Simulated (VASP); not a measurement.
Input of a VASP 6.6.1 run:

The input POSCAR:

```
BaSr3
1.0
    0.0000000000      4.8750290000      4.8750290000
    4.8750290000      0.0000000000      4.8750290000
    4.8750290000      4.8750290000      0.0000000000
Ba Sr
1 3
Direct
    0.0000000000      0.0000000000      0.0000000000
    0.2500000000      0.2500000000      0.2500000000
    0.7500000000      0.7500000000      0.7500000000
    0.5000000000      0.5000000000      0.5000000000
```

INCAR.step1

```
PREC = Accurate
ENCUT = 600
ISMEAR = -1
SIGMA = 0.05
LREAL = F
LASPH = T
NELM = 60
GGA = PE
ALGO = Normal
EDIFF = 1E-4
LWAVE = T
LCHARG = F
```

The input INCAR.step2:

```
PREC = Accurate
ENCUT = 600
EDIFF = 1E-6
ISMEAR = -1
SIGMA = 0.05
LREAL = F
LASPH = T
NELM = 60
ALGO = Normal
ISIF = 3
LWAVE = F
LCHARG = F
METAGGA = R2SCAN
LMIXTAU = T
IBRION = 2
NSW = 60
EDIFFG = -0.03
ISTART = 1
```

Contents of KPOINTS:

```
regular mesh
0
Gamma
  4 4 4
```

Potentials or basis: VASP PAW PBE potentials, release 64 (Ba_sv, Sr_sv).

Launch:

```bash
$ cat potpaw_PBE.64/Ba_sv/POTCAR potpaw_PBE.64/Sr_sv/POTCAR > POTCAR
$ cp INCAR.step1 INCAR
$ mpirun -np 1 vasp_std > vasp.out
$ cp INCAR.step2 INCAR
$ mpirun -np 1 vasp_std > vasp.out
```

**Question.** Estimate the space group after relaxing (to 0.05 Å).

**Answer.** Fm-3m (No. 225).

**Question.** What does it give for the relaxed cell?

**Answer.** a = 6.878 Å, b = 6.878 Å, c = 6.878 Å, α = 60.00°, β = 60.00°, γ = 60.00°.

**Question.** Predict the band gap on the k mesh.

**Answer.** Zero (band 20 reaches 1.79 eV, above the bottom of band 21 at 1.56 eV).

The path:
```csv
step,energy change (eV),largest force (eV/Å),pressure (GPa),volume (Å³)
1,0.0000,0.0000,-0.13,231.72
2,-0.0010,0.0000,-0.06,230.10
```

Caveat: the PAW data sets were made with another functional, which shifts forces and pressure a little; spin-orbit coupling is left out, which moves the levels of the heavy elements.

A run of the r2SCAN cell relaxation behind this (4 atoms in its input) took 8.3 min of wall time on one MPI rank of Intel Xeon Platinum 8488C (Sapphire Rapids). The host was shared with other jobs, which can slow a run.
